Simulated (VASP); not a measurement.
# Gap, carriers and strain in BaS (Fm-3m), part 5 of 9

Aim: the gap of BaS, the masses at its band edges and their response to strain. The start is a cell from a database of measured crystal structures.

VASP 6.6.1, plane waves and PAW; the level of theory is named at each step.

So far, least gap on mesh and path (eV): step 3 (bands on a dense mesh, PBE) 2.11; step 5 (bands with spin-orbit coupling, PBE, spin-orbit coupling) 2.06.

**7. Dielectric tensor, Born charges and zone-centre modes (continued)**

Level of this step: PBE; plane waves and PAW (Ba_sv, S) (VASP).

Born effective charge (e), principal values of the symmetric part by kind of site:

```
atom  atoms with these values    low  middle   high   mean
 Ba1                        1   2.62    2.62   2.62   2.62
  S2                        1  -2.62   -2.62  -2.62  -2.62
```

In full for S2:

```
-2.62  0.00  0.00
 0.00 -2.62  0.00
 0.00  0.00 -2.62
```

Lines of the infrared spectrum (strongest = 100):

```
position (cm⁻¹)  lines merged  squared mode dipole, relative
            149             3                            100
```

Transverse limit, no LO-TO splitting. Modes at Γ, with each element's share of the kinetic energy:

```
mode  frequency (cm⁻¹)  symmetry      IR  Ba %  S %
   1               0.0  acoustic  1.1e-8    81   19
   2               0.0  acoustic  1.1e-8    81   19
   3               0.0  acoustic  1.1e-8    81   19
   4             148.9       T1u    0.26    19   81
   5             148.9       T1u    0.26    19   81
   6             148.9       T1u    0.26    19   81
```

Displacements in mode 4 (148.9 cm⁻¹), the largest set to 1:
```
Ba1  0.00  0.00 -0.23
S2   0.00  0.00  1.00
```

**8. Bands on the mesh of the strain series**

The unstrained gap is taken on the mesh of the strained cells, so that mesh errors cancel.

INCAR

```
SYSTEM = BaS
PREC = Accurate
ENCUT = 400
EDIFF = 1E-06
NELM = 100
ISMEAR = 0
SIGMA = 0.02
LREAL = .FALSE.
ALGO = Normal
GGA = PE
NBANDS = 20
LORBIT = 11
LWAVE = .FALSE.
LCHARG = .FALSE.
KPAR = 4
ISIF = 2
```

POSCAR

```
BaS
1.0
    0.0000000000      3.1937500000      3.1937500000
    3.1937500000      0.0000000000      3.1937500000
    3.1937500000      3.1937500000      0.0000000000
Ba S
1 1
Direct
    0.0000000000      0.0000000000      0.0000000000
    0.5000000000      0.5000000000      0.5000000000
```

KPOINTS

```
Automatic mesh
0
Gamma
8 8 8
0 0 0
```

KPOINTS_OPT

```
Line mode
16
Line-mode
Reciprocal
  0.00000000   0.00000000   0.00000000 GAMMA
  0.50000000   0.00000000   0.50000000 X

  0.50000000   0.00000000   0.50000000 X
  0.50000000   0.25000000   0.75000000 W

  0.50000000   0.25000000   0.75000000 W
  0.37500000   0.37500000   0.75000000 K

  0.37500000   0.37500000   0.75000000 K
  0.00000000   0.00000000   0.00000000 GAMMA

  0.00000000   0.00000000   0.00000000 GAMMA
  0.50000000   0.50000000   0.50000000 L

  0.50000000   0.50000000   0.50000000 L
  0.62500000   0.25000000   0.62500000 U

  0.62500000   0.25000000   0.62500000 U
  0.50000000   0.25000000   0.75000000 W

  0.50000000   0.25000000   0.75000000 W
  0.50000000   0.50000000   0.50000000 L

  0.50000000   0.50000000   0.50000000 L
  0.37500000   0.37500000   0.75000000 K

  0.62500000   0.25000000   0.62500000 U
  0.50000000   0.00000000   0.50000000 X
```

PAW data sets: Ba_sv and S (PBE family, release 64).

Command:

```sh
> mpirun -np 4 vasp_std
```

Log:

```text
[... set-up lines as in an earlier step ...]
 entering main loop
       N       E                     dE             d eps       ncg     rms          rms(c)
DAV:   1     0.639784572319E+02    0.63978E+02   -0.56465E+03  1160   0.562E+02
DAV:   2    -0.716156191636E+01   -0.71140E+02   -0.65103E+02  1544   0.132E+02
DAV:   3    -0.106059764817E+02   -0.34444E+01   -0.34158E+01  1484   0.270E+01
DAV:   4    -0.106638122710E+02   -0.57836E-01   -0.57802E-01  1456   0.367E+00
DAV:   5    -0.106653599829E+02   -0.15477E-02   -0.15477E-02  1424   0.519E-01    0.481E+00
DAV:   6    -0.101671789658E+02    0.49818E+00   -0.39450E-01  1324   0.370E+00    0.334E+00
DAV:   7    -0.101691536273E+02   -0.19747E-02   -0.16374E-01  1492   0.184E+00    0.205E+00
DAV:   8    -0.101846570318E+02   -0.15503E-01   -0.22727E-02  1336   0.898E-01    0.386E-01
DAV:   9    -0.101830385715E+02    0.16185E-02   -0.27554E-03  1320   0.307E-01    0.125E-01
DAV:  10    -0.101839118390E+02   -0.87327E-03   -0.11526E-03  1244   0.170E-01    0.243E-02
DAV:  11    -0.101839267444E+02   -0.14905E-04   -0.47607E-05  1464   0.342E-02    0.100E-02
DAV:  12    -0.101839292594E+02   -0.25150E-05   -0.39688E-06  1308   0.968E-03    0.623E-03
DAV:  13    -0.101839296318E+02   -0.37245E-06   -0.15760E-06  1268   0.600E-03
   1 F= -.10183930E+02 E0= -.10183930E+02  d E =-.102684E-30
 Start KPOINTS_OPT (optional k-point list driver)
k-point batch [1-29\160]
       N       E                     dE             ncg
DAV:   1    -0.132364214191E+04   -0.10876E+05     1160
DAV:   2    -0.336839716936E+04   -0.20448E+04     1508
DAV:   3    -0.346561815251E+04   -0.97221E+02     1548
DAV:   4    -0.346706313038E+04   -0.14450E+01     1496
DAV:   5    -0.346709816579E+04   -0.35035E-01     1472
DAV:   6    -0.346709915156E+04   -0.98577E-03     1468
DAV:   7    -0.346709918247E+04   -0.30910E-04     1460
DAV:   8    -0.346709918343E+04   -0.96480E-06      952
[...]
k-point batch [146-160\160]
       N       E                     dE             ncg
DAV:   1     0.522713722394E+04   -0.74897E+04      600
DAV:   2     0.424722481562E+04   -0.97991E+03      772
DAV:   3     0.420226473940E+04   -0.44960E+02      784
DAV:   4     0.420157872010E+04   -0.68602E+00      752
DAV:   5     0.420156026983E+04   -0.18450E-01      772
DAV:   6     0.420155971508E+04   -0.55475E-03      752
DAV:   7     0.420155969669E+04   -0.18390E-04      768
DAV:   8     0.420155969609E+04   -0.60479E-06      584
```

Elapsed: 13 s, on 4 MPI ranks of Intel Xeon 6975P-C (Granite Rapids), shared host; peak memory 0.74 GiB; 49 s of CPU time.

From OUTCAR (step 8):

```text
   k-points           NKPTS =     29   k-points in BZ     NKDIM =     29   number of bands    NBANDS=     20

   NELECT =      16.0000    total number of electrons

 E-fermi :   1.6111

 k-point     1 :       0.0000    0.0000    0.0000
  band No.  band energies     occupation
    ...
      4      -9.6751      2.00000
      5      -8.9072      2.00000
      6       1.4540      2.00000
      7       1.4540      2.00000
      8       1.4540      2.00000
      9       5.0516      0.00000
     10       5.3221      0.00000
     11       5.3221      0.00000
     12       5.3221      0.00000
     13       6.2488      0.00000
    ...

  Total        0.5818840      0.5818840      0.5818840      0.0000000      0.0000000     -0.0000000
  in kB       14.3091640     14.3091640     14.3091640      0.0000000      0.0000000     -0.0000000
  external PRESSURE =      14.3091640 kB  Pullay stress =       0.0000000 kB

 POSITION                                       TOTAL-FORCE (eV/Angst)
 -----------------------------------------------------------------------------------
      0.00000      0.00000      0.00000         0.000000     -0.000000     -0.000000
      3.19375      3.19375      3.19375        -0.000000      0.000000      0.000000
 -----------------------------------------------------------------------------------
    total drift:                               -0.000000      0.000000      0.000000

  FREE ENERGIE OF THE ION-ELECTRON SYSTEM (eV)
  ---------------------------------------------------
  free  energy   TOTEN  =       -10.1839296318 eV

  energy  without entropy=      -10.1839296318  energy(sigma->0) =      -10.18392963

[... 8 parts as in an earlier step ...]

[... 8 further parts left out ...]
```

This step gave:

- SCF cycles: 13
- bands: 20
- irreducible k-points: 29
- free energy (TOTEN): -10.18 eV
- Fermi energy: 1.611 eV
- pressure: 1.431 GPa
- least gap on mesh and path: 2.107 eV
- least direct gap on mesh and path: 2.243 eV

The electronic bands at the labelled points (eV, zero at the valence-band top; v1 is the highest filled band, c1 the lowest empty one):

```
          point     v3     v2     v1    c1    c2    c3    c4
              Γ   0.00   0.00   0.00  3.60  3.87  3.87  3.87
0.53 of the way  -1.29  -0.17  -0.17  2.71  4.81  5.35  5.94
              X  -0.52  -0.14  -0.14  2.11  5.93  6.03  7.49
0.47 of the way  -0.61  -0.53  -0.29  2.68  6.09  6.29  6.82
              W  -1.12  -0.49  -0.49  4.29  4.29  6.30  6.88
0.47 of the way  -1.05  -0.53  -0.52  3.60  5.17  6.40  7.00
              K  -0.95  -0.61  -0.54  3.29  5.96  6.60  6.76
0.47 of the way  -1.47  -0.93  -0.36  4.14  4.83  5.09  6.05
              Γ   0.00   0.00   0.00  3.60  3.87  3.87  3.87
0.47 of the way  -1.05  -0.57  -0.57  4.05  4.65  4.65  5.22
              L  -1.94  -1.09  -1.09  5.54  5.69  6.31  6.31
0.47 of the way  -1.61  -0.95  -0.87  4.66  5.41  6.31  6.97
              U  -0.95  -0.61  -0.54  3.29  5.96  6.60  6.76
0.47 of the way  -1.04  -0.53  -0.53  3.53  5.30  6.43  7.03
              W  -1.12  -0.49  -0.49  4.29  4.29  6.30  6.88
0.47 of the way  -1.44  -0.83  -0.75  4.64  4.80  6.72  6.85
              L  -1.94  -1.09  -1.09  5.54  5.69  6.31  6.31
0.47 of the way  -1.61  -0.95  -0.87  4.66  5.41  6.31  6.97
              K  -0.95  -0.61  -0.54  3.29  5.96  6.60  6.76
      jump to U  -0.95  -0.61  -0.54  3.29  5.96  6.60  6.76
0.53 of the way  -0.53  -0.38  -0.27  2.40  6.26  6.29  6.93
              X  -0.52  -0.14  -0.14  2.11  5.93  6.03  7.49
```

Of the projections kept (Ba, S), the largest for each band there; the rest of the weight can lie on other orbitals:

```
point      v3      v2      v1       c1       c2       c3       c4
    Γ  S 0.97  S 0.97  S 0.97  Ba 0.50  Ba 1.00  Ba 1.00  Ba 1.00
    X  S 0.79  S 0.90  S 0.90  Ba 1.00  Ba 1.00  Ba 0.79  Ba 1.00
    W  S 0.85  S 0.81  S 0.81  Ba 0.80  Ba 0.80  Ba 0.87  Ba 1.00
    K  S 0.82  S 0.84  S 0.79  Ba 0.86  Ba 0.77  Ba 0.86  Ba 1.00
    Γ  S 0.97  S 0.97  S 0.97  Ba 0.50  Ba 1.00  Ba 1.00  Ba 1.00
    L  S 0.80  S 0.80  S 0.80  Ba 0.67  Ba 0.77  Ba 0.93  Ba 0.93
```

The electronic bands as a text plot (rows in eV, shown from -1.9 to 8.1 only):

```
    7.9 |       +       ++  ++          +    + +     +      ++
    7.5 |   +   ++++++++               +      +  ++++        ++++
    7.1 |      +  + +++++    +              +  ++++++++   ++  ++
    6.6 |          +    ++    +       +    + ++++   ++ + +  +++
    6.2 |  +  +  +++++++  ++++++       +++++++   +++  ++++++  +++
    5.8 |    + ++++     ++ +   +     +  +++   ++        +    +  +
    5.4 | +  +++    +     + + + +   + ++ +++++  +     +++++++
    5.0 |++++++      + +   + + +++++ ++ +        +   ++   +
    4.5 |  ++         +    ++ ++     + +    +      +++     +
    4.1 | ++          +   +  + ++  ++++      +    +         +
    3.7 |++          + + +    +++++++         +  +
    3.3 |  +        +   +                      ++            +
    2.9 |   ++                                                +
    2.5 |     ++   +                                           +
    2.0 |       +++                                             +
    1.6 |
    1.2 |
    0.8 |
    0.4 |
   -0.1 |***********          *******                           *
   -0.5 | *     ************** **   ***       *******       *****
   -0.9 |  *   *    ** *********     * ***********  ***********
   -1.3 |   ***       *  **  **       *      *    ***       *
   -1.7 |                  **          ******        *******
         Γ       X    W  K        Γ      L     U  W     L   K|U X
```

The path shows an indirect gap of 2.11 eV (valence top at Γ, conduction bottom at X). The least direct gap is 2.24 eV.

**9. Strained cell, atoms relaxed, strain hydrostatic -0.5 %**

Strain can move atoms inside the cell where symmetry leaves them free, so a relaxation comes before the gap is read.

INCAR, as its differences from that of step 8:

```diff
@@ -10,3 +10,3 @@
 GGA = PE
-NBANDS = 20
+NBANDS = 14
 LORBIT = 11
@@ -15,2 +15,5 @@
 KPAR = 4
+IBRION = 2
+NSW = 30
 ISIF = 2
+EDIFFG = -0.003
```

POSCAR

```
BaS
1.0
    0.0000000000      3.1777812500      3.1777812500
    3.1777812500      0.0000000000      3.1777812500
    3.1777812500      3.1777812500      0.0000000000
Ba S
1 1
Direct
    0.0000000000      0.0000000000      0.0000000000
    0.5000000000      0.5000000000      0.5000000000
```

KPOINTS is that of step 8.

Command:

```sh
> mpirun -np 4 vasp_std
```

Log:

```text
[... set-up lines as in an earlier step ...]
 entering main loop
       N       E                     dE             d eps       ncg     rms          rms(c)
DAV:   1     0.739472047948E+02    0.73947E+02   -0.59684E+03   812   0.810E+02
DAV:   2    -0.642493303740E+01   -0.80372E+02   -0.73150E+02  1078   0.161E+02
DAV:   3    -0.105693562810E+02   -0.41444E+01   -0.41154E+01  1076   0.394E+01
DAV:   4    -0.106469327310E+02   -0.77576E-01   -0.77542E-01  1036   0.562E+00
DAV:   5    -0.106496558799E+02   -0.27231E-02   -0.27231E-02  1140   0.811E-01    0.491E+00
DAV:   6    -0.101561129158E+02    0.49354E+00   -0.78676E-01   980   0.526E+00    0.340E+00
DAV:   7    -0.101584930447E+02   -0.23801E-02   -0.21308E-01  1066   0.255E+00    0.213E+00
DAV:   8    -0.101713267511E+02   -0.12834E-01   -0.25653E-02   898   0.110E+00    0.216E-01
DAV:   9    -0.101719834747E+02   -0.65672E-03   -0.40876E-03  1052   0.457E-01    0.137E-01
DAV:  10    -0.101727991804E+02   -0.81571E-03   -0.93515E-04   860   0.199E-01    0.418E-02
DAV:  11    -0.101728917644E+02   -0.92584E-04   -0.12329E-04   992   0.668E-02    0.153E-02
DAV:  12    -0.101728953928E+02   -0.36284E-05   -0.72778E-06   956   0.177E-02    0.602E-03
DAV:  13    -0.101728952498E+02    0.14300E-06   -0.32561E-07   742   0.367E-03
   1 F= -.10172895E+02 E0= -.10172895E+02  d E =-.101729E+02
 curvature:   0.00 expect dE= 0.000E+00 dE for cont linesearch  0.000E+00
 trial: gam= 0.00000 g(F)=  0.623E-64 g(S)=  0.000E+00 ort = 0.000E+00 (trialstep = 0.100E+01)
 search vector abs. value=  0.100E-09
 reached required accuracy - stopping structural energy minimisation
```

It took 3.4 s on 4 MPI ranks; peak memory 0.64 GiB.

OUTCAR, selected parts (step 9):

```text
   ENCUT  =  400.0 eV  29.40 Ry    5.42 a.u.   7.33  7.33  7.33*2*pi/ulx,y,z

   NELECT =      16.0000    total number of electrons

 E-fermi :   1.6389

 k-point     1 :       0.0000    0.0000    0.0000
  band No.  band energies     occupation
    ...
      4      -9.5471      2.00000
      5      -8.8516      2.00000
      6       1.5330      2.00000
      7       1.5330      2.00000
      8       1.5330      2.00000
      9       5.2048      0.00000
     10       5.4024      0.00000
     11       5.4024      0.00000
     12       5.4024      0.00000
     13       6.3451      0.00000
    ...

  Total        0.8686417      0.8686417      0.8686417      0.0000000      0.0000000      0.0000000
  in kB       21.6844918     21.6844918     21.6844918      0.0000000      0.0000000      0.0000000
  external PRESSURE =      21.6844918 kB  Pullay stress =       0.0000000 kB

 POSITION                                       TOTAL-FORCE (eV/Angst)
 -----------------------------------------------------------------------------------
      0.00000      0.00000      0.00000        -0.000000     -0.000000     -0.000000
      3.17778      3.17778      3.17778         0.000000      0.000000      0.000000
 -----------------------------------------------------------------------------------
    total drift:                               -0.000000      0.000000      0.000000

  FREE ENERGIE OF THE ION-ELECTRON SYSTEM (eV)
  ---------------------------------------------------
  free  energy   TOTEN  =       -10.1728952498 eV

  energy  without entropy=      -10.1728952498  energy(sigma->0) =      -10.17289525

[... 5 parts as in an earlier step ...]

[... 12 further parts left out ...]
```

CONTCAR:

```
BaS
   1.00000000000000
     0.0000000000000000    3.1777812499999998    3.1777812499999998
     3.1777812499999998    0.0000000000000000    3.1777812499999998
     3.1777812499999998    3.1777812499999998    0.0000000000000000
  Ba              S
     1     1
Direct
     0.0000000000000000    0.0000000000000000    0.0000000000000000
     0.5000000000000000    0.5000000000000000    0.5000000000000000
```

The forces vanish from the start, and no atom moves.

Numbers from this step:

* bands: 14
* free energy (TOTEN): -10.17 eV
* Fermi energy: 1.639 eV
* pressure: 2.168 GPa
* gap on the k-mesh: 2.081 eV
* least direct gap on the k-mesh: 2.209 eV

(Continued in part 6 of 9.)

[Lines on the potential files, build, host, timing and source positions are cut from VASP's logs without a mark.]

[Logs are printed without paths, hosts, clocks, repeated set-up lines and the standing remarks that a program may print on its own settings, such as how far it seeks lower states.]

[Hosts, paths, dates, database ids (printed as entryN), source tags and the programs' standing remarks are cut or masked in the printed files.]

[In band tables of VASP the shares of atoms and orbitals are scaled to a sum of 1 inside the atoms' spheres.]

[Gaps and slopes under strain along one axis are those of the sampled path and mesh points; where strain splits equal valleys, another of them can be the edge.]
